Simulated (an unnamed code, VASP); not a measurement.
**GaS: VASP beside the unnamed code**

Wanted: the spread between two codes on one cell, functional and k mesh. Of the first pair: The structure shown is the start of the unnamed-code relaxation below; VASP solves that cell, so the two are compared at the walk's first step.

Main program and level: unnamed code; plane waves, with VASP 6.6.1 beside it; revPBE.

## 1. Starting point

The cell holds 4 atoms: 2 Ga and 2 S. Cell: a = 3.564 Å, b = 3.564 Å, c = 32.760 Å, α = 90.0°, β = 90.0°, γ = 60.0°. Vacuum lies along c. The height across the vacuum is the one that the program set for its solve, not the one typed.

## 2. The unnamed code: relaxation, revPBE

The unnamed code runs on its default PAW (the set named soft_2) files.

The two programs are compared at the cell with which this relaxation starts, whose forces are those of its first step.

Input file input.yaml:

```yaml
crystal:
  lattice:
    - [3.563637401, -5.8e-09, 0.0]
    - [1.7818187055, 3.0862005163, 0.0]
    - [0.0, 0.0, 20.74487116]
  atoms:
    - { symbol: Ga, position: [0.0, 0.0, 0.444567385] }
    - { symbol: Ga, position: [0.0, 0.0, 0.555432615] }
    - { symbol: S, position: [0.6666666667, 0.6666666667, 0.60798278] }
    - { symbol: S, position: [0.6666666667, 0.6666666667, 0.39201722] }
  periodic: [true, true, false]
kpoints:
  mp_grid: { grid: [7, 7, 1] }
scf:
  occupations: { method: fermi_dirac, width: 0.05 }
hamiltonian:
  xc: revpbe
output:
  forces: true
  stress: true
  write_density: true
  write_potential: true
  elf: true
  volumetric_format: npy
relax:
  f_tol: 0.02
  max_steps: 50
  cell: {}
```

Started as:

```sh
dft run input.yaml --threads 1 --pin off --max-ram 4096MiB --backend cpu --events-out ev --progress --plain --runs-dir out
```

Numbers of over 12 decimals in the logs are rounded to 6 here.

What it wrote:

```text
Warning: crystal.periodic: the lattice vector that does not repeat stood 0.000° off the slab's normal, 20.745 Å along it as the deck builds it. The run solves the slab on a vector along the normal, 32.760 Å long, with every atom where it was (on the deck's vector they left 16.26 Å outside them, and the widest stretch free of ions among them is 2.30 Å). A fractional position that the run reports is one of the run's ce [...]
crystal.periodic: the lattice vector that does not repeat stood 0.000° off the slab's normal, 20.745 Å along it as the deck builds it. The run solves the slab on a vector along the normal, 32.760 Å long, with every atom where it was (on the deck's vector they left 16.26 Å outside them, and the widest stretch free of ions among them is 2.30 Å). A fractional position that the run reports is one of the run's cell, which [...]
Engine: dft, aarch64-unknown-linux-gnu
Pseudopotentials: kind: paw
Pseudopotential: Ga, paw, valence charge 13, recommended cutoff 420 eV (normal), Ga.paw
Pseudopotential: S, paw, valence charge 6, recommended cutoff 420 eV (normal), S.paw
Functional definition: revPBE
  parameter kappa = 1.245
  parameter beta = 0.066725
  exchange = pbe_x(kappa = kappa, mu = beta*pi^2/3)
  correlation = pbe_c(beta = beta)
Crystal: 4 atoms, lattice volume = 360.302 Å³
Basis set: ecut = 420 eV, 6955 PW (Γ), exchange–correlation on 48×48×450 points (8 copies of the dense FFT grid, shifted against one another)
Bands: 23, of which v1, the nominal top of the filled ones, is band 19 counted from 1 (18 counted from 0)
Symmetry: 12 space group operations
Space group: P-6m2 (ITA 187), of the structure as read, at distance tolerance 7.1e-5 Å
k-points: 8 of 49 (time reversal used)
Non-local potential: Ga, projectors of the file, l = 0: 2, l = 1: 2, l = 2: 3, l = 3: 1
Non-local potential: S, projectors of the file, l = 0: 2, l = 1: 2, l = 2: 2
PAW form: soft (Blöchl's): semilocal exchange-correlation on the pseudo side does not see the compensation charge
PAW frozen core: Ga, regenerated for the run's functional, and the local potential with it (the file was generated under x = pbe(κ = 0.804, μ = 0.219515), c = pbe(β = 0.066725))
PAW frozen core: S, regenerated for the run's functional, and the local potential with it (the file was generated under x = pbe(κ = 0.804, μ = 0.219515), c = pbe(β = 0.066725))
PAW one-centre angular grid: Ga, 590 points (default); XC on 64 Gauss nodes
PAW one-centre angular grid: S, 110 points (default); XC on 64 Gauss nodes
Initial density: superposition of atomic densities (neutral atoms: chi_scale 0, normalization atom), corrected by the library's trained network
Initial wavefunctions: pseudopotential atomic-orbital guess
[...]
SCF iter   2: F=—  HF=-9385.822164 eV  |F-HF|=—  |Δ(HF+E_count)|=   9.28e-5  Δρ=6.56e-5  dr2=7.01e-6  ethr=9.07e-8  ⟨swp⟩=2.0  Hψ=228  notcnv=0
SCF iter   3: F=—  HF=-9385.822165 eV  |F-HF|=—  |Δ(HF+E_count)|=   9.61e-7  Δρ=1.16e-5  dr2=1.22e-6  ethr=1.84e-8  ⟨swp⟩=2.5  Hψ=327  notcnv=0
SCF iter   4: F=—  HF=-9385.822165 eV  |F-HF|=—  |Δ(HF+E_count)|=   2.48e-8  Δρ=5.43e-6  dr2=3.70e-7  ethr=3.20e-9  ⟨swp⟩=2.9  Hψ=303  notcnv=0
SCF iter   5: F=-9385.822165 eV  HF=-9385.822165 eV  |F-HF|=4.65e-9  |Δ(HF+E_count)|=   3.60e-8  Δρ=2.04e-6  dr2=2.02e-8  ethr=1.44e-10  ⟨swp⟩=11.0  Hψ=1841  notcnv=0
SCF 6 converged in 5 iterations: F = -9385.822165 eV  dr2 = 2.02e-8
relax step   6: F+E_penalty+E_count = -9385.82216501 eV  Δ(F+E_penalty+E_count) = -2.867e-4 eV  max|allowed force component| = 4.022e-4 eV/Å  Δτ_max = 0.0026 Å  P = -0.012 N/m  Ω = 380.887 Å³  energy of the carried Pulay correction = -1.065e-3 eV  fix = [c, alpha, beta]  reactions: c +0.000 N/m  (5 SCF iters, dr2 threshold 5.47e-8 eV, accepted)
Basis set: ecut = 420 eV, 7405 PW (Γ), exchange–correlation on 50×50×450 points (8 copies of the dense FFT grid, shifted against one another)
Initial wavefunctions: pseudopotential atomic-orbital guess (no wavefunctions were taken with the density)
iter 1 solved again at ethr=6.33e-7 eV; its pass at ethr=3.10e-3 eV (dr2=2.40e-4 eV) is discarded
SCF iter   1: F=—  HF=-9385.808507 eV  |F-HF|=—  |Δ(HF+E_count)|=         —  Δρ=2.88e-4  dr2=1.32e-5  ethr=6.33e-7  ⟨swp⟩=4.5  Hψ=1948  notcnv=0
preconditioner: auto → Resta (q_TF=auto, 1.858 Å⁻¹)  ε∞=1.7  [insulator: Δε(μ)=2.247 eV  Ē_g=14.005 eV  σ=0.050 eV  W_gap=1.00  n_scr=18 (ndim 8)  ℏωp=11.7 eV  f_vac=0.747  D(μ)=0.00/eV (n_scr^D=0)  ε∞_Penn≈1.7  vacuum switching on, ρ_ref=1.4e-2 e/Å³]
SCF iter   2: F=—  HF=-9385.818443 eV  |F-HF|=—  |Δ(HF+E_count)|=   9.94e-3  Δρ=1.46e-4  dr2=6.91e-6  ethr=3.46e-8  ⟨swp⟩=3.2  Hψ=404  notcnv=0
SCF iter   3: F=—  HF=-9385.821768 eV  |F-HF|=—  |Δ(HF+E_count)|=   3.32e-3  Δρ=6.93e-5  dr2=1.85e-6  ethr=1.82e-8  ⟨swp⟩=4.0  Hψ=415  notcnv=0
SCF iter   4: F=—  HF=-9385.823033 eV  |F-HF|=—  |Δ(HF+E_count)|=   1.26e-3  Δρ=1.83e-5  dr2=1.40e-7  ethr=4.86e-9  ⟨swp⟩=3.8  Hψ=394  notcnv=0
SCF iter   5: F=—  HF=-9385.823191 eV  |F-HF|=—  |Δ(HF+E_count)|=   1.58e-4  Δρ=2.08e-6  dr2=9.59e-9  ethr=3.68e-10  ⟨swp⟩=3.4  Hψ=372  notcnv=0
SCF iter   6: F=—  HF=-9385.823196 eV  |F-HF|=—  |Δ(HF+E_count)|=   4.99e-6  Δρ=6.46e-7  dr2=1.26e-9  ethr=2.52e-11  ⟨swp⟩=3.4  Hψ=398  notcnv=0
SCF iter   7: F=—  HF=-9385.823196 eV  |F-HF|=—  |Δ(HF+E_count)|=   3.88e-8  Δρ=2.11e-7  dr2=2.63e-10  ethr=3.33e-12  ⟨swp⟩=2.9  Hψ=438  notcnv=0
SCF iter   8: F=-9385.823196 eV  HF=-9385.823196 eV  |F-HF|=1.28e-8  |Δ(HF+E_count)|=   6.08e-8  Δρ=6.11e-8  dr2=1.31e-11  ethr=1.00e-12  ⟨swp⟩=9.0  Hψ=1478  notcnv=0
SCF 7 converged in 8 iterations: F = -9385.823196 eV  dr2 = 1.31e-11
relax step   7: F+E_penalty+E_count = -9385.82319596 eV  Δ(F+E_penalty+E_count) = -1.031e-3 eV  max|allowed force component| = 3.304e-4 eV/Å  Δτ_max = 0.0000 Å  P = -0.013 N/m  Ω = 380.887 Å³  fix = [c, alpha, beta]  reactions: c +0.000 N/m  stress off target by 1.31e-2 N/m on what of the cell is left free  SCF on the basis re-selected at this cell (its energy is not comparable with the rows above)  (8 SCF iters)
basis re-selected at this cell: Δ(F+E_penalty+E_count) = -1.031e-3 eV, ΔP = -0.001 N/m vs the last step (what re-selecting the basis moved, of the pressure what is left beyond the Pulay correction that the steps carried, after the strain that the cell walked since its last selection, with what the two solves' SCF thresholds leave and, on support functions, any second-order correction that the steps lacked; it is no measure of the basis error at this ecutwfc). The dense FFT grid was sized anew with the basis: this SCF ran on 25×25×225 points, the steps before it on 24×24×225, so part of this shift can come from that change (see relax.cell in the input reference). [rest of the remark cut]
WARN: The output density's exchange-correlation potential varies sharply where the density is thin. Do not read a vacuum level from v_tot or v_xc, or from such a field of the output density. On a cell that repeats whose density bears no net charge and no dipole along the vacuum's axis use v_es (v_loc + v_h of the components); under efield.dipole_correction with no amplitude use v_es + v_field, which holds any externa [...]
SCF converged after 8 iterations
Free energy (F): -9385.823196 eV
Harris-Foulkes:  -9385.823196 eV  (|F-HF|=1.28e-8)
Internal energy: -9385.823196 eV  (E = F + TS)
E sigma→0 (E₀):  -9385.823196 eV
Fermi energy:    -4.967009 eV
--- Per-component energies (eV) ---
  E_band       = -605.128146
  E_kinetic    = 441.339054
  E_local      = -74079.639062  (includes V_loc(G=0)·N_el)
  E_nonlocal   = 906.867601
  E_hartree    = 36623.516052
  E_xc         = -330.872007
  E_vxc        = -287.795001  (∫ρ·V_xc dr)
  E_paw        = -5192.298390  (= ΣΔE_a)
  E_vpaw       = -832.932457  (= ΣTr[D̂ρ^β])
  E_aug_tail   = -0.000207  (compensation charges beyond the density's cutoff)
  E_ewald      = 32245.497529
  E_core_change = -0.233767  (= ΣΔE_core)
  E_smearing   = -0.000000  (= −TS)
  E_closure    = -0.000000  (closes the sum)
  Σ components = -9385.823196   (vs F -9385.823196, Δ=0.00e0)
--- Forces (eV/Å), atoms counted from 1 ---
  atom   1  Ga    -0.00000000    -0.00000000    -0.00033037
  atom   2  Ga    -0.00000000    -0.00000000     0.00033037
  atom   3  S      0.00000000     0.00000000     0.00012861
  atom   4  S      0.00000000     0.00000000    -0.00012861
  max |Σ_I F_I| component: 2.08e-17 eV/Å
--- 2D stress c σ (N/m, compression-positive) ---
       -0.013122       0.000000       0.000000
        0.000000      -0.013122       0.000000
        0.000000       0.000000       0.000000
  P = ½ c Tr σ = -0.0131 N/m
--- Band table (eV; the first three rows and the last of 8) ---
  k-point 0: bands = [... 15 lower, -7.1284, -7.0349, -7.0349, -6.2338, -3.8913, -2.7672, -0.9733, -0.9733]
  k-point 1: bands = [... 15 lower, -8.0020, -7.4053, -7.2816, -6.1409, -3.0789, -2.2687, -1.3132, -0.6517]
  k-point 2: bands = [... 15 lower, -8.3133, -7.9267, -7.7546, -6.3823, -3.2036, -2.9688, -0.7944, -0.7913]
  k-point 7: bands = [... 15 lower, -9.5650, -8.5296, -7.7516, -7.2695, -3.1614, -2.5000, -1.2449, -0.2127]
--- Relaxed structure (6 steps of the walk, 5 accepted, 1 SCFs on fresh bases) ---
  F+E_penalty+E_count = -9385.82319596 eV   max|allowed force component| = 3.304e-4 eV/Å   (the final SCF, on the basis selected at the relaxed cell)
  cell:  # Å, volume = 380.8871 Å³
    - [3.664026, -5.949765112786256e-9, 0.0]
    - [1.832013, 3.173139, 0.0]
    - [0.0, 0.0, 32.760355]
  atoms:
    - { symbol: Ga, position: [1.3877787804583273e-17, 4.6259292691637804e-17, 0.278613] }
    - { symbol: Ga, position: [1.3877787804583273e-17, 4.6259292691637804e-17, 0.354618] }
    - { symbol: S, position: [0.666667, 0.666667, 0.387605] }
    - { symbol: S, position: [0.666667, 0.666667, 0.245626] }
```

It took 40 s on 1 thread of Arm Neoverse V2, shared host; peak memory 0.47 GiB.

Reading the cycles: dr2 is the Hartree energy of the density residual (eV), the measure of convergence; HF is the Harris–Foulkes estimate of the energy, which meets the free energy F at convergence.

## 3. VASP: single point, revPBE, start cell, pair 1

The same cell, functional, mesh and smearing now go to VASP, with its own data sets.

Lines of VASP's logs that name or quote its potential files are left out.

Input file INCAR:

```
SYSTEM = GaS
PREC = Accurate
ENCUT = 400
EDIFF = 1E-06
NELM = 120
ISMEAR = -1
SIGMA = 0.05
LREAL = .FALSE.
ALGO = Normal
GGA = RE
NBANDS = 25
LORBIT = 11
LWAVE = .FALSE.
LCHARG = .FALSE.
ISIF = 2
LDIPOL = .TRUE.
IDIPOL = 3
DIPOL = 0.5 0.5 0.317
LVHAR = .TRUE.
LASPH = .TRUE.
GGA_COMPAT = .FALSE.
EFERMI = MIDGAP
NELMDL = -8
```

Input file POSCAR:

```
GaS
1.0
    3.5636370000      0.0000000000      0.0000000000
    1.7818190000      3.0862010000      0.0000000000
    0.0000000000      0.0000000000     32.7603550000
Ga S
2 2
Direct
    0.0000000000      0.0000000000      0.2815138297
    0.0000000000      0.0000000000      0.3517171288
    0.6666666271      0.6666665587      0.3849935082
    0.6666666271      0.6666665587      0.2482374504
```

Input file KPOINTS:

```
Automatic mesh
0
Gamma
7 7 1
0 0 0
```

PAW data sets: Ga_d and S (PBE family, release 64).

Started as:

```sh
mpirun -np 1 vasp_std
```

What it wrote:

```text
[banner, memory and clock lines left out]
running    1 mpi-ranks, on    1 nodes
 distrk:  each k-point on    1 cores,    1 groups
 distr:  one band on    1 cores,    1 groups

 POSCAR found type information on POSCAR GaS
 POSCAR found :  2 types and       4 ions
|                                                                             |
|               ----> ADVICE to this user running VASP <----                  |
|                                                                             |
|     You enforced a specific xc type in the INCAR file but a different       |
|     [... a line on the potential file left out ...]
|     I HOPE YOU KNOW WHAT YOU ARE DOING!                                     |
|                                                                             |

 LDA part: xc-table for (Slater+PW92), standard interpolation
 POSCAR, INCAR and KPOINTS ok, starting setup
 FFT: planning ... GRIDC
 FFT: planning ... GRID_SOFT
 FFT: planning ... GRID
 WAVECAR not read
 entering main loop
       N       E                     dE             d eps       ncg     rms          rms(c)
DAV:   1     0.245592729708E+03    0.24559E+03   -0.14869E+04   464   0.111E+03
DAV:   2     0.156334619024E+02   -0.22996E+03   -0.22609E+03   519   0.267E+02
DAV:   3    -0.148544060407E+02   -0.30488E+02   -0.30301E+02   568   0.103E+02
DAV:   4    -0.158633833500E+02   -0.10090E+01   -0.10070E+01   592   0.212E+01
DAV:   5    -0.158815192038E+02   -0.18136E-01   -0.18125E-01   599   0.271E+00
DAV:   6    -0.158820012405E+02   -0.48204E-03   -0.48197E-03   592   0.421E-01
DAV:   7    -0.158820164888E+02   -0.15248E-04   -0.15247E-04   608   0.767E-02
DAV:   8    -0.158820168637E+02   -0.37497E-06   -0.37494E-06   504   0.116E-02    0.980E+00
DAV:   9    -0.154356779500E+02    0.44634E+00   -0.99637E-01   598   0.173E+01    0.671E+00
DAV:  10    -0.154215395612E+02    0.14138E-01   -0.74075E-01   493   0.536E+00    0.959E-01
DAV:  11    -0.154074359962E+02    0.14104E-01   -0.12013E-01   486   0.397E+00    0.113E+00
DAV:  12    -0.154081728044E+02   -0.73681E-03   -0.11848E-02   536   0.869E-01    0.197E-01
DAV:  13    -0.154074347350E+02    0.73807E-03   -0.14924E-03   599   0.426E-01    0.283E-01
DAV:  14    -0.154068692436E+02    0.56549E-03   -0.14457E-03   510   0.214E-01    0.293E-02
[...]
DAV:  19    -0.154070023059E+02   -0.17566E-03   -0.16517E-05   384   0.141E-02    0.355E-03
DAV:  20    -0.154070506799E+02   -0.48374E-04   -0.26509E-06   397   0.844E-03    0.149E-03
DAV:  21    -0.154070750135E+02   -0.24334E-04   -0.43040E-07   388   0.426E-03    0.897E-04
DAV:  22    -0.154070869157E+02   -0.11902E-04   -0.22353E-07   342   0.308E-03    0.944E-04
DAV:  23    -0.154070911043E+02   -0.41885E-05   -0.21683E-07   324   0.236E-03    0.323E-04
DAV:  24    -0.154070925913E+02   -0.14871E-05   -0.38376E-08   352   0.115E-03    0.143E-04
DAV:  25    -0.154070939776E+02   -0.13863E-05   -0.36012E-08   326   0.775E-04    0.228E-04
DAV:  26    -0.154070941717E+02   -0.19404E-06   -0.29267E-09   304   0.479E-04
   1 F= -.15407094E+02 E0= -.15407094E+02  d E =-.416137E-11
```

Hardware: 1 MPI rank of Intel Xeon Platinum 8259CL at 2.50GHz (Skylake/Cascade Lake), shared host.

[end of part 1 of 2]

[Lines on the potential files, build, host, timing and source positions are cut from VASP's logs without a mark.]

[Logs are printed without paths, hosts, clocks, repeated set-up lines and the standing remarks that a program may print on its own settings, such as how far it seeks lower states.]

[Hosts, paths, dates, database ids (printed as entryN), source tags and the programs' standing remarks are cut or masked in the printed files.]

[VASP runs that did not converge can be left out without a line of their own.]
